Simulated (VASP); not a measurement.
# Cs2AgSbBr6 (Fm-3m) in VASP: further runs

Cs2AgSbBr6 is run at these levels: r2SCAN; tasks: single point.

All numbers are computed with VASP 6.6.1; they aren't measurements. Logs are shortened: lines on timing, memory, paths and dates and some standing lists are left out, and cuts for length are marked.

### Step 1. The cell of the first run

It takes space group Fm-3m (No. 225, cubic). Conventional cell: a = 11.013 Å, b = 11.013 Å, c = 11.013 Å, α = 90.00°, β = 90.00°, γ = 90.00°. Cs (site symmetry -43m) has 12 Br at 3.89 Å and 4 Ag at 4.77 Å and 4 Sb at 4.77 Å within 5.1 Å. Ag (site symmetry m-3m) has 6 Br at 2.74 Å within 3.6 Å. Sb (site symmetry m-3m) has 6 Br at 2.76 Å within 3.6 Å. Br (site symmetry 4mm) has 1 Ag at 2.74 Å and 1 Sb at 2.76 Å within 3.6 Å.

### Step 2. Single point, r2SCAN (33.39 Å³/atom)

Contents of POSCAR:

```
Cs2AgSbBr6
1.0
    0.0000000000      5.5062762718      5.5062762718
    5.5062762718      0.0000000000      5.5062762718
    5.5062762718      5.5062762718      0.0000000000
Cs Ag Sb Br
2 1 1 6
Direct
    0.7500000000      0.7500000000      0.7500000000
    0.2500000000      0.2500000000      0.2500000000
    0.5000000000      0.5000000000      0.5000000000
    0.0000000000      0.0000000000      0.0000000000
    0.7489285767      0.2510714233      0.2510714233
    0.2510714233      0.2510714233      0.7489285767
    0.2510714233      0.7489285767      0.7489285767
    0.2510714233      0.7489285767      0.2510714233
    0.7489285767      0.2510714233      0.7489285767
    0.7489285767      0.7489285767      0.2510714233
```

Contents of INCAR.step1:

```
SYSTEM = Cs2AgSbBr6
  ALGO = Normal
  EDIFF = 1E-4
  ENCUT = 520
  GGA = PE
  ISMEAR = 0
  LASPH = .TRUE.
  LCHARG = .FALSE.
  LREAL = .FALSE.
  LWAVE = .TRUE.
  NBANDS = 49
  NELM = 80
  PREC = Accurate
  SIGMA = 0.02
```

Contents of INCAR.step2:

```
SYSTEM = Cs2AgSbBr6
  ALGO = Normal
  EDIFF = 1E-6
  ENCUT = 520
  ISIF = 2
  ISMEAR = 0
  ISTART = 1
  LASPH = .TRUE.
  LCHARG = .TRUE.
  LELF = .TRUE.
  LMIXTAU = .TRUE.
  LREAL = .FALSE.
  LVHAR = .TRUE.
  LWAVE = .FALSE.
  METAGGA = R2SCAN
  NBANDS = 49
  NELM = 80
  PREC = Accurate
  SIGMA = 0.02
```

Contents of KPOINTS:

```
k-points
0
G
  4 4 4
  0 0 0
```

Potentials or basis: VASP PAW PBE potentials, release 64 (Cs_sv, Ag, Sb, Br).

Run with:

```sh
cat potpaw_PBE.64/Cs_sv/POTCAR potpaw_PBE.64/Ag/POTCAR potpaw_PBE.64/Sb/POTCAR potpaw_PBE.64/Br/POTCAR > POTCAR
cp INCAR.step1 INCAR
mpirun -np 1 vasp_std > vasp.out
cp INCAR.step2 INCAR
mpirun -np 1 vasp_std > vasp.out
```

OUTCAR:

```text
SYSTEM = Cs2AgSbBr6
   EDIFF = 1E-6
   ENCUT = 520
   ISIF = 2
   ISMEAR = 0
   ISTART = 1
   LASPH = .TRUE.
   LREAL = .FALSE.
   METAGGA = R2SCAN
   NELM = 80
   PREC = Accurate

 ion  position               nearest neighbor table
   1  0.750  0.750  0.750-
   2  0.250  0.250  0.250-
   3  0.500  0.500  0.500-   5 2.74   6 2.74   7 2.74   8 2.74   9 2.74  10 2.74
   4  0.000  0.000  0.000-   5 2.76   6 2.76   7 2.76   8 2.76   9 2.76  10 2.76
   5  0.749  0.251  0.251-   3 2.74   4 2.76
   6  0.251  0.251  0.749-   3 2.74   4 2.76
   7  0.251  0.749  0.749-   3 2.74   4 2.76
   8  0.251  0.749  0.251-   3 2.74   4 2.76
   9  0.749  0.251  0.749-   3 2.74   4 2.76
  10  0.749  0.749  0.251-   3 2.74   4 2.76

  LATTYP: Found a face centered cubic cell.
 ALAT       =    11.0125525436

  Lattice vectors:

 A1 = (   0.0000000000,   5.5062762718,   5.5062762718)
 A2 = (   5.5062762718,   0.0000000000,   5.5062762718)
 A3 = (   5.5062762718,   5.5062762718,   0.0000000000)

Analysis of symmetry for initial positions (statically):
=====================================================================
 Subroutine PRICEL returns:
 Original cell was already a primitive cell.

 Routine SETGRP: Setting up the symmetry group for a
 face centered cubic supercell.

 Subroutine GETGRP returns: Found 48 space group operations
 (whereof 48 operations were pure point group operations)
 out of a pool of 48 trial point group operations.

The static configuration has the point symmetry O_h .

Analysis of symmetry for dynamics (positions and initial velocities):
=====================================================================
 Subroutine PRICEL returns:
 Original cell was already a primitive cell.

 Routine SETGRP: Setting up the symmetry group for a
 face centered cubic supercell.

 Subroutine GETGRP returns: Found 48 space group operations
 (whereof 48 operations were pure point group operations)
 out of a pool of 48 trial point group operations.

The dynamic configuration has the point symmetry O_h .

 Subroutine INISYM returns: Found 48 space group operations
 (whereof 48 operations are pure point group operations),
 and found     1 'primitive' translations

[... 99 lines left out ...]
   ISIF   =      2    stress and relaxation
   ISYM   =      2    0-nonsym 1-usesym 2-fastsym
   POTIM  = 0.5000    time-step for ionic-motion
   TEBEG  =    0.0;   TEEND  =   0.0 temperature during run
   PSTRESS=    0.0 pullay stress
   NELECT =      76.0000    total number of electrons
   NUPDOWN=      -1.0000    fix difference up-down
   EMIN   =  10.00;   EMAX   =-10.00  energy-range for DOS
   EFERMI =   0.00;   METHOD = LEGACY
   ISMEAR =     0;   SIGMA  =   0.02  broadening in eV -4-tet -1-fermi 0-gaus
   EFERMI_NEDOS =   21; number of points for ismear=-14 and -15
   IALGO  =     38    algorithm
   IMIX   =      4    mixing-type and parameters
     AMIX     =   0.40;   BMIX     =  1.00
     AMIX_MAG =   1.60;   BMIX_MAG =  1.00
  volume/ion in A,a.u.               =      33.39       225.32
  Fermi-wavevector in a.u.,A,eV,Ry     =   0.999566  1.888905 13.594012  0.999132
  Thomas-Fermi vector in A             =   2.131864
   LORBIT       =      0    0 simple, 1 ext, 2 COOP (PROOUT), +10 PAW based schemes
   METAGGA = R2SCAN    functional components
   LHFCALC =     F    Hartree Fock is set to
   AEXX    =    0.0000 exact exchange contribution
   IVDW    =     0    specifies the selected vdW correction
   LEPSILON=     F    determine dielectric tensor
   LRPA    =     F    only Hartree local field effects (RPA)
 non-spin polarized calculation
 Gauss-broadening in eV      SIGMA  =   0.02
  energy-cutoff  :      520.00
  volume of cell :      333.89
 maximum number of plane-waves:      9089
 NGX is ok and might be reduce to    60
   NGX = 29   NGY = 29   NGZ = 29

 number of electron      75.9999992 magnetization

 Free energy of the ion-electron system (eV)
  ---------------------------------------------------
  ext. energy  EPLUGINS =         0.00000000
  ---------------------------------------------------
  free energy    TOTEN  =      -189.01691287 eV

  energy without entropy =     -189.01691287  energy(sigma->0) =     -189.01691287

 E-fermi :   2.1354     XC(G=0):  -8.7964

 val. band max:        2.0064690373   @ k =   0.5000   0.5000   0.0000
 cond. band min:       2.9684999107   @ k =   0.5000   0.0000   0.0000
 fundamental gap:      0.9620308734
 Fermi energy:         2.1353990821

 k-point     1 :       0.0000    0.0000    0.0000
  band No.  band energies     occupation
      1     -19.8522      2.00000
      2     -19.8422      2.00000
      3     -14.0359      2.00000
      4     -13.4258      2.00000
      5     -13.4258      2.00000
      6     -13.4258      2.00000
[... 405 lines left out ...]
     48       8.1367      0.00000
     49       8.4105      0.00000

------------------------ aborting loop because EDIFF is reached ----------------------------------------

  FORCE on cell =-STRESS in cart. coord.  units (eV):
  Direction    XX          YY          ZZ          XY          YZ          ZX
  --------------------------------------------------------------------------------------
  -------------------------------------------------------------------------------------
  Total        3.7578946      3.7578946      3.7578946     -0.0000000     -0.0000000      0.0000000
  in kB       18.0323027     18.0323027     18.0323027     -0.0000000     -0.0000000      0.0000000
  external PRESSURE =      18.0323027 kB  Pullay stress =       0.0000000 kB

 VOLUME and BASIS-vectors are now :
 -----------------------------------------------------------------------------
  energy-cutoff  :      520.00
  volume of cell :      333.89
      direct lattice vectors                 reciprocal lattice vectors
     0.000000000  5.506276272  5.506276272    -0.090805469  0.090805469  0.090805469
     5.506276272  0.000000000  5.506276272     0.090805469 -0.090805469  0.090805469
     5.506276272  5.506276272  0.000000000     0.090805469  0.090805469 -0.090805469

 POSITION                                       TOTAL-FORCE (eV/Angst)
 -----------------------------------------------------------------------------------
      8.25941      8.25941      8.25941        -0.000000     -0.000000      0.000000
      2.75314      2.75314      2.75314        -0.000000     -0.000000      0.000000
      5.50628      5.50628      5.50628         0.000000      0.000000      0.000000
      0.00000      0.00000      0.00000         0.000000     -0.000000      0.000000
      2.76494      5.50628      5.50628        -0.012209      0.000000      0.000000
      5.50628      5.50628      2.76494         0.000000      0.000000     -0.012209
      8.24762      5.50628      5.50628         0.012209      0.000000      0.000000
      5.50628      2.76494      5.50628         0.000000     -0.012209      0.000000
      5.50628      8.24762      5.50628         0.000000      0.012209      0.000000
      5.50628      5.50628      8.24762         0.000000      0.000000      0.012209
 -----------------------------------------------------------------------------------
    total drift:                                0.000000     -0.000000      0.000000

  FREE ENERGIE OF THE ION-ELECTRON SYSTEM (eV)
  ---------------------------------------------------
  free  energy   TOTEN  =      -189.0169128662 eV

  energy  without entropy=     -189.0169128662  energy(sigma->0) =     -189.01691287
```

OUTCAR.step1:

```text
SYSTEM = Cs2AgSbBr6
   EDIFF = 1E-4
   ENCUT = 520
   GGA = PE
   ISMEAR = 0
[... 650 lines left out ...]
      8.24762      5.50628      5.50628        -0.036506      0.000000     -0.000000
      5.50628      2.76494      5.50628        -0.000000      0.036506     -0.000000
      5.50628      8.24762      5.50628        -0.000000     -0.036506     -0.000000
      5.50628      5.50628      8.24762        -0.000000      0.000000     -0.036506
 -----------------------------------------------------------------------------------
    total drift:                                0.000000     -0.000000      0.000000

  FREE ENERGIE OF THE ION-ELECTRON SYSTEM (eV)
  ---------------------------------------------------
  free  energy   TOTEN  =       -29.1359059592 eV

  energy  without entropy=      -29.1359059592  energy(sigma->0) =      -29.13590596
```

OSZICAR.step1:

```text
N       E                     dE             d eps       ncg     rms          rms(c)
DAV:   1     0.540193021446E+03    0.54019E+03   -0.31110E+04   784   0.130E+03
DAV:   2     0.219647918401E+02   -0.51823E+03   -0.50289E+03   995   0.240E+02
DAV:   3    -0.294682414724E+02   -0.51433E+02   -0.51187E+02   960   0.834E+01
DAV:   4    -0.302659336881E+02   -0.79769E+00   -0.79658E+00   934   0.118E+01
DAV:   5    -0.302768422236E+02   -0.10909E-01   -0.10904E-01   992   0.138E+00    0.986E+00
DAV:   6    -0.291764060631E+02    0.11004E+01   -0.20841E+00   918   0.858E+00    0.655E+00
DAV:   7    -0.291322381949E+02    0.44168E-01   -0.12001E+00   926   0.374E+00    0.255E+00
DAV:   8    -0.291323350929E+02   -0.96898E-04   -0.81298E-02   902   0.107E+00    0.842E-01
DAV:   9    -0.291348639506E+02   -0.25289E-02   -0.81197E-03   912   0.360E-01    0.205E-01
DAV:  10    -0.291356348021E+02   -0.77085E-03   -0.91227E-04   959   0.131E-01    0.812E-02
DAV:  11    -0.291358787277E+02   -0.24393E-03   -0.22731E-04   760   0.653E-02    0.180E-02
DAV:  12    -0.291359059592E+02   -0.27231E-04   -0.25227E-05   600   0.274E-02
   1 F= -.29135906E+02 E0= -.29135906E+02  d E =-.648103E-27
```

Wall time 6.6 min (1 thread of Intel Xeon 6975P-C (Granite Rapids), shared host); peak memory 0.63 GiB.

Results:

```yaml
Free_energy: -189.0169 eV
Pressure: 1.8 GPa
Largest_force: 0.012 eV/Å
Band_gap_on_the_k_mesh: 0.96 eV (least direct gap 2.27 eV)
```

Forces on the atoms (eV/Å):
```
Cs   0.000  0.000  0.000
Cs   0.000  0.000  0.000
Ag   0.000  0.000  0.000
Sb   0.000  0.000  0.000
Br  -0.012  0.000  0.000
Br   0.000  0.000 -0.012
Br   0.012  0.000  0.000
Br   0.000 -0.012  0.000
Br   0.000  0.012  0.000
Br   0.000  0.000  0.012
```

Caveat: the PAW data sets were made with another functional, which shifts forces and pressure a little; spin-orbit coupling is left out, which moves the levels of the heavy elements.

### Step 3. Single point, r2SCAN (34.45 Å³/atom)

This run uses another cell than the first one, of 34.45 Å³/atom.

Contents of POSCAR:

```
Cs2AgSbBr6
1.0
    0.0000000000      5.5642413343      5.5642413343
    5.5642413343      0.0000000000      5.5642413343
    5.5642413343      5.5642413343      0.0000000000
Cs Ag Sb Br
2 1 1 6
Direct
    0.7500000000      0.7500000000      0.7500000000
    0.2500000000      0.2500000000      0.2500000000
    0.5000000000      0.5000000000      0.5000000000
    0.0000000000      0.0000000000      0.0000000000
    0.7496762780      0.2503237220      0.2503237220
    0.2503237220      0.2503237220      0.7496762780
    0.2503237220      0.7496762780      0.7496762780
    0.2503237220      0.7496762780      0.2503237220
    0.7496762780      0.2503237220      0.7496762780
    0.7496762780      0.7496762780      0.2503237220
```

Contents of INCAR.step1:

```
PREC     = Accurate       # precision mode
ENCUT    = 520            # plane-wave cutoff, eV
ISMEAR   = 0              # smearing method
SIGMA    = 0.02           # smearing width, eV
LREAL    = F              # projectors in reciprocal space
LASPH    = T              # aspherical terms in the spheres
NELM     = 100            # most SCF steps
NBANDS   = 49             # bands
GGA      = PE             # functional
ALGO     = Normal         # electronic algorithm
EDIFF    = 1E-4           # SCF threshold, eV
LWAVE    = T              # write WAVECAR
LCHARG   = F              # write CHGCAR
```

Contents of INCAR.step2:

```
PREC     = Accurate       # precision mode
ENCUT    = 520            # plane-wave cutoff, eV
EDIFF    = 1E-6           # SCF threshold, eV
ISMEAR   = 0              # smearing method
SIGMA    = 0.02           # smearing width, eV
LREAL    = F              # projectors in reciprocal space
LASPH    = T              # aspherical terms in the spheres
NELM     = 100            # most SCF steps
ALGO     = Normal         # electronic algorithm
ISIF     = 2              # what is computed and relaxed
LWAVE    = F              # write WAVECAR
LCHARG   = F              # write CHGCAR
METAGGA  = R2SCAN         # meta-GGA
LMIXTAU  = T            
NBANDS   = 49             # bands
ISTART   = 1
```

Contents of KPOINTS:

```
Automatic mesh
0
Gamma
  4 4 4
```

Potentials or basis: VASP PAW PBE potentials, release 64 (Cs_sv, Ag, Sb, Br).

Run with:

```sh
cat potpaw_PBE.64/Cs_sv/POTCAR potpaw_PBE.64/Ag/POTCAR potpaw_PBE.64/Sb/POTCAR potpaw_PBE.64/Br/POTCAR > POTCAR
cp INCAR.step1 INCAR
mpirun -np 1 vasp_std > vasp.out
cp INCAR.step2 INCAR
mpirun -np 1 vasp_std > vasp.out
```

Run time: 5.7 min. Hardware: 1 thread of Intel Xeon 6975P-C (Granite Rapids), shared host; peak memory 0.6 GiB.

The run converged. Its results:

```yaml
Free_energy: -189.1034 eV
Pressure: 0.8 GPa
Largest_force: 0.012 eV/Å
Band_gap_on_the_k_mesh: 1.04 eV (least direct gap 2.29 eV)
```

Forces in eV/Å, atoms in the order of the input:
```
Cs   0.000  0.000  0.000
Cs   0.000  0.000  0.000
Ag   0.000  0.000  0.000
Sb   0.000  0.000  0.000
Br  -0.012  0.000  0.000
Br   0.000  0.000 -0.012
Br   0.012  0.000  0.000
Br   0.000 -0.012  0.000
Br   0.000  0.012  0.000
Br   0.000  0.000  0.012
```

Levels at points of the mesh, in eV from the valence-band top:
```csv
k point,band 35,band 36,band 37,band 38,band 39,band 40,band 41,band 42
"(0.00, 0.00, 0.00)",-1.73,-1.73,-1.17,-1.17,2.06,2.06,2.06,3.90
"(0.50, 0.00, 0.00)",-2.06,-1.75,-1.75,-1.37,1.04,3.43,3.43,5.19
"(0.50, 0.50, 0.00)",-2.06,-1.75,-1.18,0.00,2.52,2.52,2.85,4.55
```

Caveat: the PAW data sets were made with another functional, which shifts forces and pressure a little; spin-orbit coupling is left out, which moves the levels of the heavy elements. A k mesh can miss the band edges.
